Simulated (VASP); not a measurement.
# Ca₃BiN in VASP 6.6.1, single-point calculation

INCAR

```
ENCUT = 520
LREAL = .FALSE.
LASPH = .TRUE.
NBANDS = 33
PREC = Accurate
LCHARG = .FALSE.
LWAVE = .FALSE.
IBRION = -1
NSW = 0
ISIF = 2
NELM = 81
SIGMA = 0.02
GGA = AM
ISMEAR = -1
EDIFF = 1E-7
```

KPOINTS

```
KPOINTS created by Atomic Simulation Environment
0
Gamma
6 6 6
0 0 0
```

POSCAR

```
Ca Bi N
 1.0000000000000000
     4.6894686021999998    0.0000000000000000    0.0000000000000000
     0.0000000000000000    4.6894686021999998    0.0000000000000000
     0.0000000000000000    0.0000000000000000    4.6894686021999998
 Ca  Bi  N
   3   1   1
Cartesian
  2.3447343010999999  0.0000000000000000  2.3447343010999999
  0.0000000000000000  2.3447343010999999  2.3447343010999999
  2.3447343010999999  2.3447343010999999  0.0000000000000000
  0.0000000000000000  0.0000000000000000  0.0000000000000000
  2.3447343010999999  2.3447343010999999  2.3447343010999999
```

The recommended PBE PAW datasets give the neutral cell 50 valence electrons.

Command

```
mpirun -np 1 vasp_std
```

OSZICAR

```
N       E                     dE             d eps       ncg     rms          rms(c)
DAV:   1     0.568850274283E+03    0.56885E+03   -0.25037E+04  1320   0.163E+03
DAV:   2     0.257445902018E+02   -0.54311E+03   -0.52618E+03  1356   0.481E+02
DAV:   3    -0.252308488922E+02   -0.50975E+02   -0.50457E+02  2102   0.139E+02
DAV:   4    -0.278961977942E+02   -0.26653E+01   -0.26500E+01  1864   0.280E+01
DAV:   5    -0.280991876442E+02   -0.20299E+00   -0.20291E+00  2271   0.704E+00    0.117E+01
DAV:   6    -0.237194613853E+02    0.43797E+01   -0.25008E+01  1661   0.188E+01    0.569E+00
DAV:   7    -0.235144604554E+02    0.20500E+00   -0.22678E+00  1770   0.981E+00    0.291E+00
DAV:   8    -0.234027749357E+02    0.11169E+00   -0.55419E-01  1797   0.484E+00    0.784E-01
DAV:   9    -0.233989284888E+02    0.38464E-02   -0.11802E-01  1887   0.165E+00    0.375E-01
DAV:  10    -0.233997926618E+02   -0.86417E-03   -0.25325E-02  1948   0.913E-01    0.133E-01
DAV:  11    -0.233991321727E+02    0.66049E-03   -0.83031E-03  1900   0.533E-01    0.983E-02
DAV:  12    -0.233991343364E+02   -0.21637E-05   -0.11884E-03  1717   0.203E-01    0.698E-02
DAV:  13    -0.233990256328E+02    0.10870E-03   -0.85743E-04  1813   0.165E-01    0.102E-02
DAV:  14    -0.233990300508E+02   -0.44180E-05   -0.90033E-05  1656   0.445E-02    0.462E-03
DAV:  15    -0.233990308194E+02   -0.76862E-06   -0.45319E-06  2051   0.913E-03    0.315E-03
DAV:  16    -0.233990303715E+02    0.44796E-06   -0.52600E-07  1564   0.638E-03    0.143E-03
DAV:  17    -0.233990304317E+02   -0.60255E-07   -0.11291E-07  1103   0.160E-03
   1 F= -.23399030E+02 E0= -.23398935E+02  d E =-.190480E-03
```

From OUTCAR

```
k-points           NKPTS =     20   k-points in BZ     NKDIM =     20   number of bands    NBANDS=     33

   NELECT =      50.0000    total number of electrons

   dimension x,y,z NGX =    36 NGY =   36 NGZ =   36
   dimension x,y,z NGXF=    72 NGYF=   72 NGZF=   72

  energy-cutoff  :      520.00
  volume of cell :      103.13
      direct lattice vectors                 reciprocal lattice vectors
     4.689468602  0.000000000  0.000000000     0.213243778  0.000000000  0.000000000
     0.000000000  4.689468602  0.000000000     0.000000000  0.213243778  0.000000000
     0.000000000  0.000000000  4.689468602     0.000000000  0.000000000  0.213243778

 k-points in reciprocal lattice and weights: KPOINTS created by Atomic Simulation Env
   0.00000000  0.00000000  0.00000000       0.005
   0.16666667  0.00000000  0.00000000       0.028
   0.33333333  0.00000000  0.00000000       0.028
   0.50000000  0.00000000  0.00000000       0.014
   0.16666667  0.16666667  0.00000000       0.056
   0.33333333  0.16666667  0.00000000       0.111
   0.50000000  0.16666667  0.00000000       0.056
   0.33333333  0.33333333  0.00000000       0.056
   ...

 E-fermi :   5.7479

 k-point     1 :       0.0000    0.0000    0.0000
  band No.  band energies     occupation
      1     -34.3557      2.00000
      2     -34.2273      2.00000
      3     -34.2273      2.00000
      4     -16.4123      2.00000
      5     -16.4123      2.00000
      6     -16.4123      2.00000
      7     -16.4065      2.00000
      8     -16.4065      2.00000
      9     -15.8075      2.00000
     10     -15.8075      2.00000
     11     -15.8075      2.00000
     12     -15.5520      2.00000
     13     -15.5520      2.00000
     14     -15.5520      2.00000
     15     -15.2152      2.00000
     16     -15.2152      2.00000
     17     -15.2152      2.00000
     18      -6.9807      2.00000
     19      -5.2678      2.00000
     20       4.1163      2.00000
     21       4.1163      2.00000
     22       4.1163      2.00000
     23       5.6863      1.91191
     24       5.6863      1.91191
     25       5.6863      1.91191
     26       5.8008      0.13213
     27       5.8008      0.13213
     28       6.9796      0.00000
     29       6.9796      0.00000
     30       6.9796      0.00000
     31       7.2378      0.00000
     32      10.0561      0.00000
     33      10.0561      0.00000

 ...

  Total        4.9666035      4.9666035      4.9666035      0.0000000     -0.0000000      0.0000000
  in kB       77.1612363     77.1612363     77.1612363      0.0000000     -0.0000000      0.0000000
  external PRESSURE =      77.1612363 kB  Pullay stress =       0.0000000 kB

 POSITION                                       TOTAL-FORCE (eV/Angst)
 -----------------------------------------------------------------------------------
      2.34473      0.00000      2.34473         0.000000      0.000000      0.000000
      0.00000      2.34473      2.34473         0.000000      0.000000      0.000000
      2.34473      2.34473      0.00000         0.000000      0.000000      0.000000
      0.00000      0.00000      0.00000         0.000000      0.000000      0.000000
      2.34473      2.34473      2.34473         0.000000      0.000000      0.000000
 -----------------------------------------------------------------------------------
    total drift:                                0.000000      0.000000      0.000000

  FREE ENERGIE OF THE ION-ELECTRON SYSTEM (eV)
  ---------------------------------------------------
  free  energy   TOTEN  =       -23.3990304317 eV

  energy  without entropy=      -23.3988399519  energy(sigma->0) =      -23.39893519
```

It converged. Results: gap between bands v and c on the k mesh 0.11 eV; least direct gap on the k mesh 0.11 eV; pressure 7.7 GPa. Band v is the last that the valence electrons fill when counted band by band, and c is the next.

On sound settings PBE gives a gap of 0.16 eV on its mesh and a pressure of 10.3 GPa for the intended cell.

The run took about 66 s on one core of a shared host (Intel Xeon Platinum 8488C) and held 0.24 GiB at most.
